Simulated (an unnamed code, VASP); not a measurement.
**WO3: VASP beside the unnamed code**

Aim: how closely do two programs agree when they are given the same cell, functional and k mesh? The cell is taken from a series of runs on this material, whose earlier steps may have relaxed, scaled, displaced or heated it; both programs get it as it stands.

Program: the unnamed code. Level of theory: plane waves, with VASP 6.6.1 beside it; PBEsol. Results are calculated unless marked as measured.

## (1) The structure

Symmetry: Pm-3m, No. 221, cubic system. Conventional cell: a = 3.796 Å, b = 3.796 Å, c = 3.796 Å, α = 90.00°, β = 90.00°, γ = 90.00°. W has 6 O at 1.90 Å nearest. O has 2 W at 1.90 Å nearest. Farther neighbours and most contacts between anions are not listed.

As a file:

```cif
data_structure
_symmetry_space_group_name_H-M 'Pm-3m'
_symmetry_Int_Tables_number 221
_cell_length_a 3.7962
_cell_length_b 3.7962
_cell_length_c 3.7962
_cell_angle_alpha 90.000
_cell_angle_beta 90.000
_cell_angle_gamma 90.000
_cell_volume 54.71
loop_
_atom_site_label
_atom_site_type_symbol
_atom_site_symmetry_multiplicity
_atom_site_Wyckoff_symbol
_atom_site_fract_x
_atom_site_fract_y
_atom_site_fract_z
_atom_site_occupancy
W1 W 1 a 0.00000 0.00000 0.00000 1
O1 O 3 d 0.00000 0.00000 0.50000 1
```

## (2) the unnamed code: zone-centre phonons, PBEsol

The unnamed code runs on its default PAW (the set named soft_2) files.

Second derivatives magnify differences that forces hide, and they need a tight electronic threshold.

input.yaml reads:

```yaml
crystal:
  lattice:
    - [3.796187789, 0.0, 0.0]
    - [0.0, 3.796187789, 0.0]
    - [0.0, 0.0, 3.796187789]
  atoms:
    - { symbol: W, position: [0.0, 0.0, 0.0] }
    - { symbol: O, position: [0.0, 0.0, 0.5] }
    - { symbol: O, position: [0.0, 0.5, 0.0] }
    - { symbol: O, position: [0.5, 0.0, 0.0] }
kpoints:
  mp_grid: { grid: [8, 8, 8] }
hamiltonian:
  xc: pbesol
scf:
  occupations: { method: fixed }
output:
  eigenvalues: true
phonons:
  method: dfpt
  dielectric: true
  rigid_motions: translations
```

The run is started by

```console
dft run input.yaml --threads 4 --pin off --max-ram 9216MiB --backend cpu --events-out ev --progress --plain --runs-dir out
```

Numbers of over 12 decimals in the logs are rounded to 6 here.

The program printed:

```text
Engine: dft, aarch64-unknown-linux-gnu
Pseudopotentials: kind: paw
Pseudopotential: W, paw, valence charge 14, recommended cutoff 420 eV (normal), W.paw
Pseudopotential: O, paw, valence charge 6, recommended cutoff 420 eV (normal), O.paw
Functional definition: PBEsol
  exchange = pbesol_x
  correlation = pbesol_c
Crystal: 4 atoms, lattice volume = 54.707 Å³
Basis set: ecut = 420 eV, 1045 PW (Γ), exchange–correlation on 54×54×54 points (8 copies of the dense FFT grid, shifted against one another)
Bands: 20, of which v1, the nominal top of the filled ones, is band 16 counted from 1 (15 counted from 0)
Symmetry: 48 space group operations
k-points: 170 of 512 (irreducible under 2 space group operations, time reversal used)
Non-local potential: W, projectors of the file, l = 0: 3, l = 1: 2, l = 2: 2, l = 3: 1
Non-local potential: O, projectors of the file, l = 0: 2, l = 1: 2, l = 2: 1
PAW form: soft (Blöchl's): semilocal exchange-correlation on the pseudo side does not see the compensation charge
PAW frozen core: W, regenerated for the run's functional, and the local potential with it (the file was generated under x = pbe(κ = 0.804, μ = 0.219515), c = pbe(β = 0.066725))
PAW frozen core: O, regenerated for the run's functional, and the local potential with it (the file was generated under x = pbe(κ = 0.804, μ = 0.219515), c = pbe(β = 0.066725))
PAW one-centre angular grid: W, 590 points (default); XC on 64 Gauss nodes
PAW one-centre angular grid: O, 110 points (default); XC on 64 Gauss nodes
Initial density: superposition of atomic densities (neutral atoms: chi_scale 0, normalization atom), corrected by the library's trained network
Initial wavefunctions: pseudopotential atomic-orbital guess
Functional: x = pbesol(κ = 0.804, μ = 0.123457), c = pbesol(β = 0.046)
SCF iter   1: F=—  HF=-11940.152274 eV  |F-HF|=—  |Δ(HF+E_count)|=         —  Δρ=1.73e-2  dr2=1.41e-1  ethr=1.77e-3  ⟨swp⟩=4.8  Hψ=14898  notcnv=0  defer=289
preconditioner: auto → Resta (q_TF=auto, 2.495 Å⁻¹)  ε∞=5.8  [insulator: Δε(μ)=0.338 eV  Ē_g=11.242 eV  n_scr=18 (ndim 8)  ℏωp=24.6 eV  f_vac=0.201  ε∞_Penn≈5.8]
SCF iter   2: F=—  HF=-11940.125489 eV  |F-HF|=—  |Δ(HF+E_count)|=   2.68e-2  Δρ=6.06e-3  dr2=1.83e-2  ethr=4.40e-4  ⟨swp⟩=2.3  Hψ=6535  notcnv=0  defer=286
SCF iter   3: F=—  HF=-11940.121891 eV  |F-HF|=—  |Δ(HF+E_count)|=   3.60e-3  Δρ=1.62e-3  dr2=7.02e-4  ethr=5.70e-5  ⟨swp⟩=2.0  Hψ=5290  notcnv=0  defer=320
SCF iter   4: F=—  HF=-11940.121865 eV  |F-HF|=—  |Δ(HF+E_count)|=   2.59e-5  Δρ=1.90e-4  dr2=2.12e-5  ethr=2.19e-6  ⟨swp⟩=2.0  Hψ=6480  notcnv=0  defer=320
SCF iter   5: F=—  HF=-11940.121886 eV  |F-HF|=—  |Δ(HF+E_count)|=   2.09e-5  Δρ=6.23e-5  dr2=4.47e-6  ethr=6.62e-8  ⟨swp⟩=2.8  Hψ=6505  notcnv=0  defer=54
SCF iter   6: F=—  HF=-11940.121887 eV  |F-HF|=—  |Δ(HF+E_count)|=   7.80e-7  Δρ=2.44e-5  dr2=6.96e-7  ethr=1.40e-8  ⟨swp⟩=2.6  Hψ=5883  notcnv=0  defer=22
SCF iter   7: F=—  HF=-11940.121889 eV  |F-HF|=—  |Δ(HF+E_count)|=   1.85e-6  Δρ=4.79e-6  dr2=1.22e-8  ethr=2.18e-9  ⟨swp⟩=2.1  Hψ=5224  notcnv=0  defer=29
SCF iter   8: F=—  HF=-11940.121889 eV  |F-HF|=—  |Δ(HF+E_count)|=   5.15e-8  Δρ=7.72e-7  dr2=2.59e-10  ethr=3.83e-11  ⟨swp⟩=2.2  Hψ=5575  notcnv=0  defer=29
SCF iter   9: F=-11940.121889 eV  HF=-11940.121889 eV  |F-HF|=1.06e-10  |Δ(HF+E_count)|=   2.09e-9  Δρ=1.85e-7  dr2=2.49e-11  ethr=1.00e-12  ⟨swp⟩=8.8  Hψ=20175  notcnv=0
SCF 1 converged in 9 iterations: F = -11940.121889 eV  dr2 = 2.49e-11
  greatest PAW one-centre occupation: 1.000 electrons in one spin orbital (limit 2), on the W atom at site 0 (counted from 0), in its partial waves of l = 0
DFPT response loops at Γ: preconditioner auto → none (the input reference at scf.mixing.eps_inf says where Resta's filter doesn't serve); β = 0.50; Broyden in place of MSR1
── the response to a field inside a basis, on 12×12×12 k-points: an SCF that follows is theirs, and a resumed run solves both again ──
Bands: 17, of which v1, the nominal top of the filled ones, is band 16 counted from 1 (15 counted from 0)
k-points: 56 of 1728
Initial density: handed on by an earlier stage of this run
Initial wavefunctions: pseudopotential atomic-orbital guess (no wavefunctions were taken with the density)
Eigensolver: Dense (56 Hₖ)
SCF iter   1: F=—  HF=-11940.125343 eV  |F-HF|=—  |Δ(HF+E_count)|=         —  Δρ=5.53e-4  dr2=2.93e-5  ethr=1.00e-1
preconditioner: auto → Resta (q_TF=auto, 2.495 Å⁻¹)  ε∞=7.6  [insulator: Δε(μ)=0.791 eV  Ē_g=9.585 eV  n_scr=18 (ndim 8)  ℏωp=24.6 eV  f_vac=0.197  ε∞_Penn≈7.6]
SCF iter   2: F=—  HF=-11940.125344 eV  |F-HF|=—  |Δ(HF+E_count)|=   5.67e-7  Δρ=2.70e-4  dr2=8.84e-6  ethr=9.16e-8
SCF iter   3: F=—  HF=-11940.125346 eV  |F-HF|=—  |Δ(HF+E_count)|=   2.35e-6  Δρ=8.57e-5  dr2=3.13e-6  ethr=2.76e-8
SCF iter   4: F=-11940.125346 eV  HF=-11940.125346 eV  |F-HF|=2.36e-9  |Δ(HF+E_count)|=   5.65e-7  Δρ=1.60e-5  dr2=7.73e-8  ethr=9.77e-9
SCF 1 converged in 4 iterations: F = -11940.125346 eV  dr2 = 7.73e-8
DFPT response loops at Γ: mixed as the last ones told, above
WARN: field response: ε∞ stands inside a basis, on 12×12×12 points; the force constants stand on the 8×8×8 k-mesh, whose period is 10.97 times the interband length at k = (0.0000, 0.0000, 0.0000), direct gap 1.623 eV, under 14: take them and everything formed from them as unconverged, and compare with a denser kpoints.mp_grid
SCF converged after 9 iterations
Free energy (F): -11940.121889 eV
Harris-Foulkes:  -11940.121889 eV  (|F-HF|=1.06e-10)
Internal energy: -11940.121889 eV  (E = F + TS)
E sigma→0 (E₀):  -11940.121889 eV
Fermi energy:    6.071436 eV
--- Per-component energies (eV) ---
  E_band       = -350.165478
  E_kinetic    = 969.169675
  E_local      = -2714.376761  (includes V_loc(G=0)·N_el)
  E_nonlocal   = 144.502757
  E_hartree    = 998.683802
  E_xc         = -480.270823
  E_vxc        = -514.254894  (∫ρ·V_xc dr)
  E_paw        = -8891.943216  (= ΣΔE_a)
  E_vpaw       = -232.581241  (= ΣTr[D̂ρ^β])
  E_aug_tail   = 0.007454  (compensation charges beyond the density's cutoff)
  E_ewald      = -1966.222432
  E_core_change = 0.327656  (= ΣΔE_core)
  E_smearing   = -0.000000  (= −TS)
  E_closure    = -0.000000  (closes the sum)
  Σ components = -11940.121889   (vs F -11940.121889, Δ=0.00e0)
--- Band table (eV; the first three rows and the last of 170) ---
  k-point 0: bands = [... 12 lower, 4.8776, 5.0313, 5.0313, 5.0313, 6.6548, 6.6548, 6.6548, 11.7902]
  k-point 1: bands = [... 12 lower, 4.5329, 4.8304, 4.9864, 4.9864, 6.6630, 7.4224, 7.4224, 11.7921]
  k-point 2: bands = [... 12 lower, 3.9677, 4.7213, 4.9891, 4.9891, 6.6829, 8.6974, 8.6974, 11.7967]
  k-point 169: bands = [... 12 lower, 0.5925, 6.0714, 6.0714, 6.0714, 11.6364, 11.6364, 11.6364, 15.1681]
--- Phonons (Γ-DFPT): 3 representative perturbations + reference, on 170 of 512 k-points (Σ response iterations 9) ---
  k mesh reduced under 2 symmetry operations, with k and −k counted as one. Each operation leaves every solved perturbation unchanged. A smaller set is not considered because the run solves the response to a homogeneous field
  ASR residual: 4.706e-4 → 0.000e0 eV/Å²; symmetrization residual: 3.883e-6 eV/Å²
  ASR residual per site (eV/Å²): 2.58e-4 4.71e-4 4.71e-4 4.71e-4
  Γ frequencies (cm⁻¹): -278.35 -278.35 -278.35 0.00 0.00 0.00 222.83 222.83 222.83 575.85 575.85 575.85
  ε∞ (high-frequency dielectric tensor):
        9.221233     0.000000     0.000000
        0.000000     9.221233     0.000000
        0.000000     0.000000     9.221233
  softest optical mode at Γ: -278.35 cm⁻¹; the repairs (sum rule, projections) moved no ω² at Γ by more than (2.96 cm⁻¹)²
  Born effective charges Z* (e; rows j = field, columns β = displacement):
    site 0:
        13.22197    0.00000   -0.00000
        -0.00000   13.22197    0.00000
         0.00000    0.00000   13.22197
    site 1:
        -1.75628    0.00000   -0.00000
        -0.00000   -1.75628    0.00000
        -0.00000    0.00000   -9.70940
    site 2:
        -1.75628    0.00000   -0.00000
         0.00000   -9.70940    0.00000
        -0.00000    0.00000   -1.75628
    site 3:
        -9.70940   -0.00000    0.00000
        -0.00000   -1.75628    0.00000
        -0.00000    0.00000   -1.75628
  Z* charge neutrality: 3.514e-3 e pre-enforcement
  solved inside a basis spanned on kpoints, on 12×12×12 k-points, its susceptibility summed on 16×16×16: ε∞ is read to err by 4.7e-2, Z* by 1.3e-1 e (field_mesh: kpoints solves on kpoints); Z* is corrected for what the basis lacks
  optical modes at Γ without the LO–TO term, one row a degenerate level:
      ω (cm⁻¹)  modes    IR ((D/Å)²/amu)
       -278.35      3           342.7078
        222.83      3             0.0000
        575.85      3           157.6230
  optical modes at Γ + LO–TO along q̂ = [1.0000, 0.0000, 0.0000]:
      ω (cm⁻¹)  modes    IR ((D/Å)²/amu)
       -278.35      2           228.4719
        222.83      3             0.0000
        379.20      1            14.6339
        575.85      2           105.0820
        903.02      1           152.1430
  optical modes at Γ + LO–TO along q̂ = [0.0000, 1.0000, 0.0000]:
      ω (cm⁻¹)  modes    IR ((D/Å)²/amu)
       -278.35      2           228.4719
        222.83      3             0.0000
        379.20      1            14.6339
        575.85      2           105.0820
        903.02      1           152.1430
  optical modes at Γ + LO–TO along q̂ = [0.0000, 0.0000, 1.0000]:
      ω (cm⁻¹)  modes    IR ((D/Å)²/amu)
       -278.35      2           228.4719
        222.83      3             0.0000
        379.20      1            14.6339
        575.85      2           105.0820
        903.02      1           152.1430
```

Elapsed: 29 s, on 4 threads of Arm Neoverse V2, shared host; peak memory 0.93 GiB.

Reading the cycles: dr2 is the Hartree energy of the density residual (eV), the measure of convergence; HF is the Harris–Foulkes estimate of the energy, which meets the free energy F at convergence.

(Part 1 of 3 ends here.)

[Lines on the potential files, build, host, timing and source positions are cut from VASP's logs without a mark.]

[Logs are printed without paths, hosts, clocks, repeated set-up lines and the standing remarks that a program may print on its own settings, such as how far it seeks lower states.]

[Hosts, paths, dates, database ids (printed as entryN), source tags and the programs' standing remarks are cut or masked in the printed files.]

[VASP runs that did not converge can be left out without a line of their own.]
